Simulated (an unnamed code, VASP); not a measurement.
# KTaO3 in two plane-wave programs

Wanted: the spread between two codes on one cell, functional and k mesh.

Calculated with the unnamed code; plane waves, with VASP 6.6.1 beside it; single point at PBEsol.

## Step 1: Starting point

The structure is cubic, space group Pm-3m (No. 221). Conventional cell: a = 3.988 Å, b = 3.988 Å, c = 3.988 Å, α = 90.00°, β = 90.00°, γ = 90.00°. Ta has 6 O at 1.99 Å nearest. Nearest to K lie 12 O at 2.82 Å. Nearest to O lie 2 Ta at 1.99 Å and 4 K at 2.82 Å. Farther neighbours and most contacts between anions are not listed.

Structure file:

```cif
data_structure
_symmetry_space_group_name_H-M 'P 1'
_symmetry_Int_Tables_number 1
_cell_length_a 3.9883
_cell_length_b 3.9883
_cell_length_c 3.9883
_cell_angle_alpha 90.000
_cell_angle_beta 90.000
_cell_angle_gamma 90.000
_cell_volume 63.44
loop_
_atom_site_label
_atom_site_type_symbol
_atom_site_fract_x
_atom_site_fract_y
_atom_site_fract_z
_atom_site_occupancy
Ta1 Ta 0.00000 0.00000 0.00000 1
K2 K 0.50000 0.50000 0.50000 1
O3 O 0.00000 0.00000 0.50000 1
O4 O 0.00000 0.50000 0.00000 1
O5 O 0.50000 0.00000 0.00000 1
```

## Step 2: VASP: single point, PBEsol

A single point gives forces, pressure and levels at one fixed geometry, so differences don't come from the geometry; what else differs is listed under the comparison.

Lines of VASP's logs that name or quote its potential files are left out.

Input file INCAR:

```
SYSTEM = KTaO3
PREC = Accurate
ENCUT = 520
EDIFF = 1E-05
NELM = 100
ISMEAR = 0
SIGMA = 0.05
LREAL = .FALSE.
ALGO = Normal
GGA = PS
NBANDS = 25
LORBIT = 11
LWAVE = .FALSE.
LCHARG = .FALSE.
KPAR = 4
```

Input file POSCAR:

```
KTaO3
1.0
    3.9883000000      0.0000000000      0.0000000000
    0.0000000000      3.9883000000      0.0000000000
    0.0000000000      0.0000000000      3.9883000000
Ta K O
1 1 3
Direct
    0.0000000000      0.0000000000      0.0000000000
    0.5000000000      0.5000000000      0.5000000000
    0.0000000000      0.0000000000      0.5000000000
    0.0000000000      0.5000000000      0.0000000000
    0.5000000000      0.0000000000      0.0000000000
```

Input file KPOINTS:

```
Automatic mesh
0
Gamma
6 6 6
0 0 0
```

Potentials, in the order of the species: Ta_pv, K_sv and O (PBE family, release 64).

Started as:

```console
mpirun -np 4 vasp_std
```

Numbers of over 12 decimals in the logs are rounded to 6 here.

Output:

```text
[banner, memory and clock lines left out]
running    4 mpi-ranks, on    1 nodes
 distrk:  each k-point on    1 cores,    4 groups
 distr:  one band on    1 cores,    1 groups

 POSCAR found type information on POSCAR TaK O
 POSCAR found :  3 types and       5 ions
|                                                                             |
|               ----> ADVICE to this user running VASP <----                  |
|                                                                             |
|     You enforced a specific xc type in the INCAR file but a different       |
|     [... a line on the potential file left out ...]
|     I HOPE YOU KNOW WHAT YOU ARE DOING!                                     |
|                                                                             |

 LDA part: xc-table for (Slater+PW92), standard interpolation
 POSCAR, INCAR and KPOINTS ok, starting setup
 FFT: planning ... GRIDC
 FFT: planning ... GRID_SOFT
 FFT: planning ... GRID
 WAVECAR not read
 entering main loop
       N       E                     dE             d eps       ncg     rms          rms(c)
DAV:   1     0.324911721679E+03    0.32491E+03   -0.21271E+04  1000   0.152E+03
DAV:   2    -0.313850684876E+02   -0.35630E+03   -0.34689E+03  1174   0.425E+02
DAV:   3    -0.500506500917E+02   -0.18666E+02   -0.18596E+02  1413   0.962E+01
DAV:   4    -0.507299793697E+02   -0.67933E+00   -0.67850E+00  1664   0.117E+01
DAV:   5    -0.507334948715E+02   -0.35155E-02   -0.35151E-02  1333   0.861E-01    0.339E+01
DAV:   6    -0.431621638106E+02    0.75713E+01   -0.35672E+01  1317   0.407E+01    0.137E+01
DAV:   7    -0.429998504046E+02    0.16231E+00   -0.21584E+00  1247   0.919E+00    0.917E+00
DAV:   8    -0.429330734369E+02    0.66777E-01   -0.39274E-01  1337   0.523E+00    0.218E+00
DAV:   9    -0.429204687622E+02    0.12605E-01   -0.31612E-02  1289   0.136E+00    0.307E-01
DAV:  10    -0.429192127132E+02    0.12560E-02   -0.10583E-02  1397   0.699E-01    0.573E-02
DAV:  11    -0.429192280164E+02   -0.15303E-04   -0.73020E-04  1358   0.175E-01    0.312E-02
DAV:  12    -0.429192481827E+02   -0.20166E-04   -0.32857E-05  1189   0.485E-02    0.567E-03
DAV:  13    -0.429192474093E+02    0.77346E-06   -0.50700E-06   815   0.194E-02
   1 F= -.42919247E+02 E0= -.42919247E+02  d E =-.852041E-13
```

OUTCAR, selected parts (step 2):

```text
ion  position               nearest neighbor table
   1  0.000  0.000  0.000-   3 1.99   4 1.99   5 1.99   3 1.99   4 1.99   5 1.99   2 3.45   2 3.45
                             2 3.45   2 3.45   2 3.45   2 3.45   2 3.45   2 3.45
   2  0.500  0.500  0.500-   3 2.82   4 2.82   5 2.82   4 2.82   5 2.82   3 2.82   5 2.82   5 2.82
                             3 2.82   4 2.82   4 2.82   3 2.82   1 3.45   1 3.45   1 3.45   1 3.45
   3  0.000  0.000  0.500-   1 1.99   1 1.99   2 2.82   2 2.82   2 2.82   2 2.82
   4  0.000  0.500  0.000-   1 1.99   1 1.99   2 2.82   2 2.82   2 2.82   2 2.82
   5  0.500  0.000  0.000-   1 1.99   1 1.99   2 2.82   2 2.82   2 2.82   2 2.82

  LATTYP: Found a simple cubic cell.
 ALAT       =     3.9883000000

 Subroutine GETGRP returns: Found 48 space group operations
 (whereof 48 operations were pure point group operations)

The static configuration has the point symmetry O_h .

 Found     20 irreducible k-points:

   k-points           NKPTS =     20   k-points in BZ     NKDIM =     20   number of bands    NBANDS=     25

   dimension x,y,z NGX =    30 NGY =   30 NGZ =   30
   dimension x,y,z NGXF=    60 NGYF=   60 NGZF=   60

   ENCUT  =  520.0 eV  38.22 Ry    6.18 a.u.   7.42  7.42  7.42*2*pi/ulx,y,z

   NELECT =      38.0000    total number of electrons

 k-points in reciprocal lattice and weights: Automatic mesh
   0.00000000  0.00000000  0.00000000       0.005
   0.16666667  0.00000000  0.00000000       0.028
   0.33333333  0.00000000  0.00000000       0.028
   0.50000000  0.00000000  0.00000000       0.014
   0.16666667  0.16666667  0.00000000       0.056
   0.33333333  0.16666667  0.00000000       0.111
   0.50000000  0.16666667  0.00000000       0.056
   0.33333333  0.33333333  0.00000000       0.056
   0.50000000  0.33333333  0.00000000       0.056
[...]
0.50000000  0.50000000  0.33333333       0.028
   0.50000000  0.50000000  0.50000000       0.005

 average (electrostatic) potential at core
       1 -40.4782       2 -32.5415       3 -71.8658       4 -71.8658       5 -71.8658

 E-fermi :   1.9003

 k-point     1 :       0.0000    0.0000    0.0000
  band No.  band energies     occupation
    ...
     15       0.5888      2.00000
     16       0.5888      2.00000
     17       1.0395      2.00000
     18       1.0395      2.00000
     19       1.0395      2.00000
     20       3.7443      0.00000
     21       3.7443      0.00000
     22       3.7443      0.00000
     23       8.1061      0.00000
     24       8.4186      0.00000
    ...

 k-point     2 :       0.1667    0.0000    0.0000
  band No.  band energies     occupation
    ...
     15       0.1793      2.00000
     16       0.3526      2.00000
     17       0.4624      2.00000
     18       0.9239      2.00000
     19       0.9239      2.00000
     20       3.7836      0.00000
     21       4.5593      0.00000
     22       4.5593      0.00000
     23       8.4329      0.00000
     24       8.5470      0.00000
    ...

 k-point     3 :       0.3333    0.0000    0.0000
  band No.  band energies     occupation
    ...
     15      -0.4451      2.00000
     16      -0.3019      2.00000
     17       0.2265      2.00000
     18       0.8402      2.00000
     19       0.8402      2.00000
     20       3.8648      0.00000
     21       5.9519      0.00000
     22       5.9519      0.00000
     23       8.4523      0.00000
     24       9.4560      0.00000
    ...

  Total        0.1211468      0.1211468      0.1211468      0.0000000      0.0000000     -0.0000000
  in kB        3.0595610      3.0595610      3.0595610      0.0000000      0.0000000     -0.0000000
  external PRESSURE =       3.0595610 kB  Pullay stress =       0.0000000 kB

  energy-cutoff  :      520.00
  volume of cell :       63.44
      direct lattice vectors                 reciprocal lattice vectors
     3.988300000  0.000000000  0.000000000     0.250733395  0.000000000  0.000000000
     0.000000000  3.988300000  0.000000000     0.000000000  0.250733395  0.000000000
     0.000000000  0.000000000  3.988300000     0.000000000  0.000000000  0.250733395

 POSITION                                       TOTAL-FORCE (eV/Angst)
 -----------------------------------------------------------------------------------
      0.00000      0.00000      0.00000         0.000000      0.000000      0.000000
      1.99415      1.99415      1.99415         0.000000      0.000000      0.000000
      0.00000      0.00000      1.99415         0.000000      0.000000      0.000000
      0.00000      1.99415      0.00000         0.000000      0.000000      0.000000
      1.99415      0.00000      0.00000         0.000000      0.000000      0.000000
 -----------------------------------------------------------------------------------
    total drift:                                0.000000     -0.000000      0.000000

  FREE ENERGIE OF THE ION-ELECTRON SYSTEM (eV)
  ---------------------------------------------------
  free  energy   TOTEN  =       -42.9192474093 eV

  energy  without entropy=      -42.9192474093  energy(sigma->0) =      -42.91924741

 total charge
# of ion       s       p       d       tot
------------------------------------------
    1        0.348   6.360   2.073   8.782
    2        1.960   5.586   0.049   7.596
    3        1.558   3.501   0.000   5.059
    4        1.558   3.501   0.000   5.059
    5        1.558   3.501   0.000   5.059
--------------------------------------------------
tot          6.982  22.450   2.122  31.554

[... 3 further parts left out ...]
```

The run ends at a pressure of 0.31 GPa.

## Step 3: unnamed code: single point, PBEsol

The unnamed code runs on its default PAW (the set named soft_2) files.

The same cell, functional, mesh and smearing now go to the unnamed code, which takes its cutoff from its data sets.

Input file input.yaml:

```yaml
crystal:
  lattice:
    - [3.9883, 0.0, 0.0]
    - [0.0, 3.9883, 0.0]
    - [0.0, 0.0, 3.9883]
  atoms:
    - { symbol: Ta, position: [0.0, 0.0, 0.0] }
    - { symbol: K, position: [0.5, 0.5, 0.5] }
    - { symbol: O, position: [0.0, 0.0, 0.5] }
    - { symbol: O, position: [0.0, 0.5, 0.0] }
    - { symbol: O, position: [0.5, 0.0, 0.0] }
hamiltonian:
  xc: pbesol
  pseudopotentials: { kind: paw }
kpoints:
  mp_grid: { grid: [6, 6, 6] }
scf:
  occupations: { method: gaussian, width: 0.05 }
  n_extra_bands: 5
output:
  forces: true
  stress: true
  eigenvalues: true
  write_density: true
  write_potential: true
  elf: true
  volumetric_format: npy
```

Started as:

```console
dft run input.yaml --threads 2 --pin off --max-ram 4608MiB --backend cpu --events-out ev --progress --plain --runs-dir out
```

Output:

```text
scf.n_extra_bands = 5 over 20 filled bands (N_el = 40.0): the run solves 25 bands
Engine: dft, aarch64-unknown-linux-gnu
Pseudopotentials: kind: paw
Pseudopotential: Ta, paw, valence charge 13, recommended cutoff 420 eV (normal), Ta.paw
Pseudopotential: K, paw, valence charge 9, recommended cutoff 420 eV (normal), K.paw
Pseudopotential: O, paw, valence charge 6, recommended cutoff 420 eV (normal), O.paw
Functional definition: PBEsol
  exchange = pbesol_x
  correlation = pbesol_c
Crystal: 5 atoms, lattice volume = 63.440 Å³
Basis set: ecut = 420 eV, 1237 PW (Γ), exchange–correlation on 54×54×54 points (8 copies of the dense FFT grid, shifted against one another)
Bands: 25, of which v1, the nominal top of the filled ones, is band 20 counted from 1 (19 counted from 0)
Symmetry: 48 space group operations
Space group: Pm-3m (ITA 221), of the structure as read, at distance tolerance 4.0e-5 Å
k-points: 20 of 216
Non-local potential: Ta, projectors of the file, l = 0: 3, l = 1: 2, l = 2: 2, l = 3: 1
Non-local potential: K, projectors of the file, l = 0: 3, l = 1: 2, l = 2: 2
Non-local potential: O, projectors of the file, l = 0: 2, l = 1: 2, l = 2: 1
PAW form: soft (Blöchl's): semilocal exchange-correlation on the pseudo side does not see the compensation charge
PAW frozen core: Ta, regenerated for the run's functional, and the local potential with it (the file was generated under x = pbe(κ = 0.804, μ = 0.219515), c = pbe(β = 0.066725))
PAW frozen core: K, regenerated for the run's functional, and the local potential with it (the file was generated under x = pbe(κ = 0.804, μ = 0.219515), c = pbe(β = 0.066725))
PAW frozen core: O, regenerated for the run's functional, and the local potential with it (the file was generated under x = pbe(κ = 0.804, μ = 0.219515), c = pbe(β = 0.066725))
PAW one-centre angular grid: Ta, 590 points (default); XC on 64 Gauss nodes
PAW one-centre angular grid: K, 110 points (default); XC on 64 Gauss nodes
PAW one-centre angular grid: O, 110 points (default); XC on 64 Gauss nodes
Initial density: superposition of atomic densities (neutral atoms: chi_scale 0, normalization atom), corrected by the library's trained network
Initial wavefunctions: pseudopotential atomic-orbital guess
Functional: x = pbesol(κ = 0.804, μ = 0.123457), c = pbesol(β = 0.046)
SCF iter   1: F=—  HF=-13011.109908 eV  |F-HF|=—  |Δ(HF+E_count)|=         —  Δρ=1.73e-2  dr2=1.64e-1  ethr=1.77e-3  ⟨swp⟩=6.2  Hψ=2446  notcnv=0
preconditioner: auto → Resta (q_TF=auto, 2.526 Å⁻¹)  ε∞=4.8  [insulator: Δε(μ)=1.861 eV  Ē_g=13.041 eV  σ=0.050 eV  W_gap=1.00  n_scr=18 (ndim 8)  ℏωp=25.5 eV  f_vac=0.012  D(μ)=0.00/eV (n_scr^D=0)  ε∞_Penn≈4.8]
SCF iter   2: F=—  HF=-13011.073726 eV  |F-HF|=—  |Δ(HF+E_count)|=   3.62e-2  Δρ=4.66e-3  dr2=9.94e-3  ethr=4.09e-4  ⟨swp⟩=2.0  Hψ=958  notcnv=0  defer=19
SCF iter   3: F=—  HF=-13011.071524 eV  |F-HF|=—  |Δ(HF+E_count)|=   2.20e-3  Δρ=1.29e-3  dr2=8.20e-4  ethr=2.48e-5  ⟨swp⟩=2.0  Hψ=779  notcnv=0  defer=20
SCF iter   4: F=—  HF=-13011.071525 eV  |F-HF|=—  |Δ(HF+E_count)|=   4.42e-7  Δρ=2.02e-4  dr2=2.27e-5  ethr=2.05e-6  ⟨swp⟩=2.5  Hψ=907  notcnv=0  defer=20
SCF iter   5: F=—  HF=-13011.071019 eV  |F-HF|=—  |Δ(HF+E_count)|=   5.06e-4  Δρ=3.73e-5  dr2=1.56e-6  ethr=5.68e-8  ⟨swp⟩=2.8  Hψ=983  notcnv=0  defer=20
SCF iter   6: F=—  HF=-13011.071020 eV  |F-HF|=—  |Δ(HF+E_count)|=   3.16e-7  Δρ=1.52e-5  dr2=2.05e-7  ethr=3.89e-9  ⟨swp⟩=2.7  Hψ=877  notcnv=0  defer=20
SCF iter   7: F=-13011.071020 eV  HF=-13011.071020 eV  |F-HF|=9.09e-10  |Δ(HF+E_count)|=   8.15e-8  Δρ=2.46e-6  dr2=2.88e-9  ethr=2.50e-10  ⟨swp⟩=12.3  Hψ=3401  notcnv=0
SCF 1 converged in 7 iterations: F = -13011.071020 eV  dr2 = 2.88e-9
  greatest PAW one-centre occupation: 1.000 electrons in one spin orbital (limit 2), on the Ta atom at site 0 (counted from 0), in its partial waves of l = 0
SCF converged after 7 iterations
Free energy (F): -13011.071020 eV
Harris-Foulkes:  -13011.071020 eV  (|F-HF|=9.09e-10)
Internal energy: -13011.071020 eV  (E = F + TS)
E sigma→0 (E₀):  -13011.071020 eV
Fermi energy:    9.711918 eV
--- Per-component energies (eV) ---
  E_band       = -256.036123
  E_kinetic    = 1142.952625
  E_local      = -2220.765223  (includes V_loc(G=0)·N_el)
  E_nonlocal   = 174.984863
  E_hartree    = 773.448056
  E_xc         = -569.291152
  E_vxc        = -648.360246  (∫ρ·V_xc dr)
  E_paw        = -9491.497589  (= ΣΔE_a)
  E_vpaw       = -251.750261  (= ΣTr[D̂ρ^β])
  E_aug_tail   = 0.007388  (compensation charges beyond the density's cutoff)
  E_ewald      = -2821.337382
  E_core_change = 0.427395  (= ΣΔE_core)
  E_smearing   = -0.000000  (= −TS)
  E_closure    = -0.000000  (closes the sum)
  Σ components = -13011.071020   (vs F -13011.071020, Δ=0.00e0)
--- Forces (eV/Å), atoms counted from 1 ---
  atom   1  Ta    -0.00000000     0.00000000    -0.00000000
  atom   2  K      0.00000000    -0.00000000     0.00000000
  atom   3  O      0.00000000     0.00000000    -0.00000000
  atom   4  O      0.00000000    -0.00000000     0.00000000
  atom   5  O     -0.00000000    -0.00000000    -0.00000000
  max |Σ_I F_I| component: 1.95e-29 eV/Å
--- Stress (GPa, compression-positive) ---
       -0.457850       0.000000       0.000000
        0.000000      -0.457850       0.000000
        0.000000       0.000000      -0.457850
  P = ⅓ Tr σ = -0.4579 GPa (-4.579 kbar)
--- Band table (eV; the first three rows and the last of 20) ---
  k-point 0: bands = [... 16 lower, 7.5809, 8.0336, 8.0336, 8.0336, 10.7767, 10.7767, 10.7767, 15.0991, ... 1 higher]
  k-point 1: bands = [... 16 lower, 7.3487, 7.4546, 7.9191, 7.9191, 10.8159, 11.5847, 11.5847, 15.4617, ... 1 higher]
  k-point 2: bands = [... 16 lower, 6.6958, 7.2202, 7.8357, 7.8357, 10.8971, 12.9716, 12.9716, 15.4817, ... 1 higher]
  k-point 19: bands = [... 16 lower, 4.7182, 8.6471, 8.6471, 8.6471, 15.1299, 15.1299, 15.1299, 17.4459, ... 1 higher]
```

The job ended after 1.6 s (2 threads of Arm Neoverse V1, shared host; peak memory 0.32 GiB; 3.1 s of CPU time).

The run ends at a pressure of -0.46 GPa.

## Step 4: Side by side

Known differences besides the potentials themselves: the data sets hold 40 valence electrons in the unnamed code (default PAW (the set named soft_2) files) and 38 in VASP; the cutoff is 420 eV in the unnamed code and 520 eV in VASP; the unnamed code makes its cores anew for this functional, VASP keeps those of its PBE data sets; VASP leaves aspherical gradient terms in its spheres out (LASPH is not set), the unnamed code keeps them. Total energies have different zeros and are not compared.

Both answers:

| quantity | unnamed code | VASP | difference |
| --- | --- | --- | --- |
| pressure (GPa) | -0.46 | 0.31 | -0.76 |
| pressure without the unnamed code's Pulay correction (GPa) | -1.06 | 0.31 | -1.37 |
| gap on the k mesh (eV) | 2.130 | 2.081 | +0.048 |

A gap on the mesh is an upper bound, since the band edges may lie between its points; neither run holds spin-orbit coupling, which can move the band edges of a compound of Ta. The unnamed code's pressure holds a Pulay correction of 0.60 GPa; VASP's holds none.

## Step 5: Summary of results

```json
{
  "difference in gap on the k mesh (single point, PBEsol)": "0.048 eV",
  "difference in pressure (single point, PBEsol)": "-0.76 GPa"
}
```

What this shows: The difference in pressure is -0.76 GPa (single point, PBEsol), within the 1 GPa picked in this series as the mark of a large difference. How closely two codes agree says nothing of how well the functional describes the real material.

[Lines on the potential files, build, host, timing and source positions are cut from VASP's logs without a mark.]

[Logs are printed without paths, hosts, clocks, repeated set-up lines and the standing remarks that a program may print on its own settings, such as how far it seeks lower states.]

[Hosts, paths, dates, database ids (printed as entryN), source tags and the programs' standing remarks are cut or masked in the printed files.]
